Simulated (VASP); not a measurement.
# Be5Au (F-43m) in VASP: a series of runs, part 2 of 2

VASP 6.6.1. The steps go on from the part before.

### 4 Single point, r2SCAN (10.01 Å³/atom)

This run uses another cell than the first one, of 10.01 Å³/atom.

POSCAR reads:

```
Be5Au
1.0
    0.0000000000      3.1085683606      3.1085683606
    3.1085683606      0.0000000000      3.1085683606
    3.1085683606      3.1085683606      0.0000000000
Be Au
5 1
Direct
    0.6247912084      0.6247912084      0.6247912084
    0.1256263747      0.6247912084      0.6247912084
    0.6247912084      0.6247912084      0.1256263747
    0.6247912084      0.1256263747      0.6247912084
    0.2500000000      0.2500000000      0.2500000000
    0.0000000000      0.0000000000      0.0000000000
```

INCAR.step1 reads:

```
SYSTEM = Be5Au
ALGO = Normal ; EDIFF = 1E-4
ENCUT = 520 ; GGA = PE
ISMEAR = 0 ; LASPH = .True.
LCHARG = .False. ; LREAL = .False.
LWAVE = .True. ; NBANDS = 20
NELM = 100 ; PREC = Accurate
SIGMA = 0.1
```

INCAR.step2 reads:

```
SYSTEM = Be5Au
ALGO = Normal ; EDIFF = 1E-6
ENCUT = 520 ; ISIF = 2
ISMEAR = 0 ; ISTART = 1
LASPH = .True. ; LCHARG = .False.
LMIXTAU = .True. ; LREAL = .False.
LWAVE = .False. ; METAGGA = R2SCAN
NBANDS = 20 ; NELM = 100
PREC = Accurate ; SIGMA = 0.1
```

KPOINTS reads:

```
k-points
0
Gamma
  10 10 10
  0 0 0
```

Potentials or basis: VASP PAW PBE potentials, release 64 (Be, Au).

Command:

```console
$ cat potpaw_PBE.64/Be/POTCAR potpaw_PBE.64/Au/POTCAR > POTCAR
$ cp INCAR.step1 INCAR
$ mpirun -np 1 vasp_std > vasp.out
$ cp INCAR.step2 INCAR
$ mpirun -np 1 vasp_std > vasp.out
```

OUTCAR:

```text
SYSTEM = Be5Au
   EDIFF = 1E-6
   ENCUT = 520
   ISIF = 2
   ISMEAR = 0
   ISTART = 1
   LASPH = .True.
   LREAL = .False.
   METAGGA = R2SCAN
   NELM = 100
   PREC = Accurate

 ion  position               nearest neighbor table
   1  0.625  0.625  0.625-   2 2.19   3 2.19   4 2.19   2 2.20   4 2.20   3 2.20   6 2.58   6 2.58
                             6 2.58
   2  0.126  0.625  0.625-   1 2.19   3 2.19   4 2.19   4 2.20   3 2.20   1 2.20   6 2.58   6 2.58
                             6 2.58
   3  0.625  0.625  0.126-   1 2.19   2 2.19   4 2.19   4 2.20   2 2.20   1 2.20   6 2.58   6 2.58
                             6 2.58
   4  0.625  0.126  0.625-   1 2.19   2 2.19   3 2.19   2 2.20   3 2.20   1 2.20   6 2.58   6 2.58
                             6 2.58
   5  0.250  0.250  0.250-   6 2.69   6 2.69   6 2.69   6 2.69
   6  0.000  0.000  0.000-   3 2.58   4 2.58   2 2.58   3 2.58   2 2.58   4 2.58   1 2.58   1 2.58
                             1 2.58   2 2.58   3 2.58   4 2.58   5 2.69   5 2.69   5 2.69   5 2.69

  LATTYP: Found a face centered cubic cell.
 ALAT       =     6.2171367212

  Lattice vectors:

 A1 = (   0.0000000000,   3.1085683606,   3.1085683606)
 A2 = (   3.1085683606,   0.0000000000,   3.1085683606)
 A3 = (   3.1085683606,   3.1085683606,   0.0000000000)

Analysis of symmetry for initial positions (statically):
=====================================================================
 Subroutine PRICEL returns:
 Original cell was already a primitive cell.

 Routine SETGRP: Setting up the symmetry group for a
 face centered cubic supercell.

 Subroutine GETGRP returns: Found 24 space group operations
 (whereof 24 operations were pure point group operations)
 out of a pool of 48 trial point group operations.

The static configuration has the point symmetry T_d .

Analysis of symmetry for dynamics (positions and initial velocities):
[... 139 lines left out ...]
     AMIX_MAG =   1.60;   BMIX_MAG =  1.00
  volume/ion in A,a.u.               =      10.01        67.57
  Fermi-wavevector in a.u.,A,eV,Ry     =   1.153216  2.179263 18.094500  1.329908
  Thomas-Fermi vector in A             =   2.289862
   LORBIT       =      0    0 simple, 1 ext, 2 COOP (PROOUT), +10 PAW based schemes
   METAGGA = R2SCAN    functional components
   LHFCALC =     F    Hartree Fock is set to
   AEXX    =    0.0000 exact exchange contribution
   IVDW    =     0    specifies the selected vdW correction
   LEPSILON=     F    determine dielectric tensor
   LRPA    =     F    only Hartree local field effects (RPA)
 non-spin polarized calculation
 Gauss-broadening in eV      SIGMA  =   0.10
  energy-cutoff  :      520.00
  volume of cell :       60.08
 maximum number of plane-waves:      1639
 NGX is ok and might be reduce to    36
   NGX = 17   NGY = 17   NGZ = 17

 number of electron      21.0000002 magnetization

 Free energy of the ion-electron system (eV)
  ---------------------------------------------------
  ext. energy  EPLUGINS =         0.00000000
  ---------------------------------------------------
  free energy    TOTEN  =       -72.76954463 eV

  energy without entropy =      -72.76398179  energy(sigma->0) =      -72.76676321

 E-fermi :   8.0407     XC(G=0): -11.8574

 val. band max:        8.0159605661   @ k =   0.2000   0.1000   0.0000
 cond. band min:       8.1261468038   @ k =  -0.2000   0.3000   0.1000
 fundamental gap:      0.1101862377
 Fermi energy:         8.0406530245

 k-point     1 :       0.0000    0.0000    0.0000
  band No.  band energies     occupation
      1      -4.1458      2.00000
      2       0.5601      2.00000
      3       0.5601      2.00000
      4       0.5601      2.00000
      5       1.0310      2.00000
      6       1.0310      2.00000
[... 541 lines left out ...]
     19      16.1706      0.00000
     20      16.5402      0.00000

 [... further k-points ...]

------------------------ aborting loop because EDIFF is reached ----------------------------------------

  FORCE on cell =-STRESS in cart. coord.  units (eV):
  Direction    XX          YY          ZZ          XY          YZ          ZX
  --------------------------------------------------------------------------------------
  -------------------------------------------------------------------------------------
  Total       -2.7944052     -2.7944052     -2.7944052      0.0000000      0.0000000     -0.0000000
  in kB      -74.5227209    -74.5227209    -74.5227209      0.0000000      0.0000000     -0.0000000
  external PRESSURE =     -74.5227209 kB  Pullay stress =       0.0000000 kB

 VOLUME and BASIS-vectors are now :
 -----------------------------------------------------------------------------
  energy-cutoff  :      520.00
  volume of cell :       60.08
      direct lattice vectors                 reciprocal lattice vectors
     0.000000000  3.108568361  3.108568361    -0.160845747  0.160845747  0.160845747
     3.108568361  0.000000000  3.108568361     0.160845747 -0.160845747  0.160845747
     3.108568361  3.108568361  0.000000000     0.160845747  0.160845747 -0.160845747

 POSITION                                       TOTAL-FORCE (eV/Angst)
 -----------------------------------------------------------------------------------
      3.88441      3.88441      3.88441         0.002086      0.002086      0.002086
      3.88441      2.33272      2.33272         0.002086     -0.002086     -0.002086
      2.33272      2.33272      3.88441        -0.002086     -0.002086      0.002086
      2.33272      3.88441      2.33272        -0.002086      0.002086     -0.002086
      1.55428      1.55428      1.55428        -0.000000     -0.000000     -0.000000
      0.00000      0.00000      0.00000        -0.000000     -0.000000     -0.000000
 -----------------------------------------------------------------------------------
    total drift:                                0.000000      0.000000      0.000000

  FREE ENERGIE OF THE ION-ELECTRON SYSTEM (eV)
  ---------------------------------------------------
  free  energy   TOTEN  =       -72.7695446307 eV

  energy  without entropy=      -72.7639817904  energy(sigma->0) =      -72.76676321
```

It took 3.4 min on 1 thread of Intel Xeon 8259CL, shared host; peak memory 0.24 GiB.

What came out:

| Quantity | Value |
| --- | --- |
| Free energy | -72.7695 eV |
| Pressure | -7.5 GPa |
| Largest force | 0.004 eV/Å |
| Band gap on the k mesh | zero (an odd number of electrons rules out a gap without spin polarisation) |

Forces in eV/Å, atoms in the order of the input:
```
Be   0.002  0.002  0.002
Be   0.002 -0.002 -0.002
Be  -0.002 -0.002  0.002
Be  -0.002  0.002 -0.002
Be   0.000  0.000  0.000
Au   0.000  0.000  0.000
```

Levels at points of the mesh, in eV from the Fermi level:
```
           k point  band 7  band 8  band 9  band 10  band 11  band 12  band 13  band 14
(0.00, 0.00, 0.00)   -4.37   -1.45   -1.45    -1.45     1.35     1.76     1.76     1.76
(0.50, 0.00, 0.00)   -6.51   -3.88   -2.67    -2.67     0.69     0.69     1.61     4.32
(0.50, 0.50, 0.00)   -6.43   -4.99   -4.99    -3.69    -1.78     4.56     5.33     5.33
```

Caveat: the cell stands under tension; the PAW data sets were made with another functional, which shifts forces and pressure a little; spin-orbit coupling is left out, which moves the levels of the heavy elements.

### 5 Overview

```tsv
cell	gap on the mesh (eV)	pressure (GPa)
a = 4.312 Å, angles 60.0°, 6 atoms, atomic positions A	none	0.1
a = 4.354 Å, angles 60.0°, 6 atoms, atomic positions A	none	-3.9
a = 4.396 Å, angles 60.0°, 6 atoms, atomic positions B	none	-7.5
```

Alike in all rows: task single point; level r2SCAN; potentials or basis VASP PAW PBE potentials, release 64 (Be, Au); no spin polarisation; k mesh 10 × 10 × 10; cutoff (eV) 520; smearing gaussian 0.1 eV.

Caveats: the PAW data sets were made with another functional, which shifts forces and pressure a little; spin-orbit coupling is left out, which moves the levels of the heavy elements; the cell stands under tension (at least some runs).

Absolute energies hang on the potentials; compare differences alone.

The gap in the log of VASP goes by the Fermi energy; the results here count the filled bands.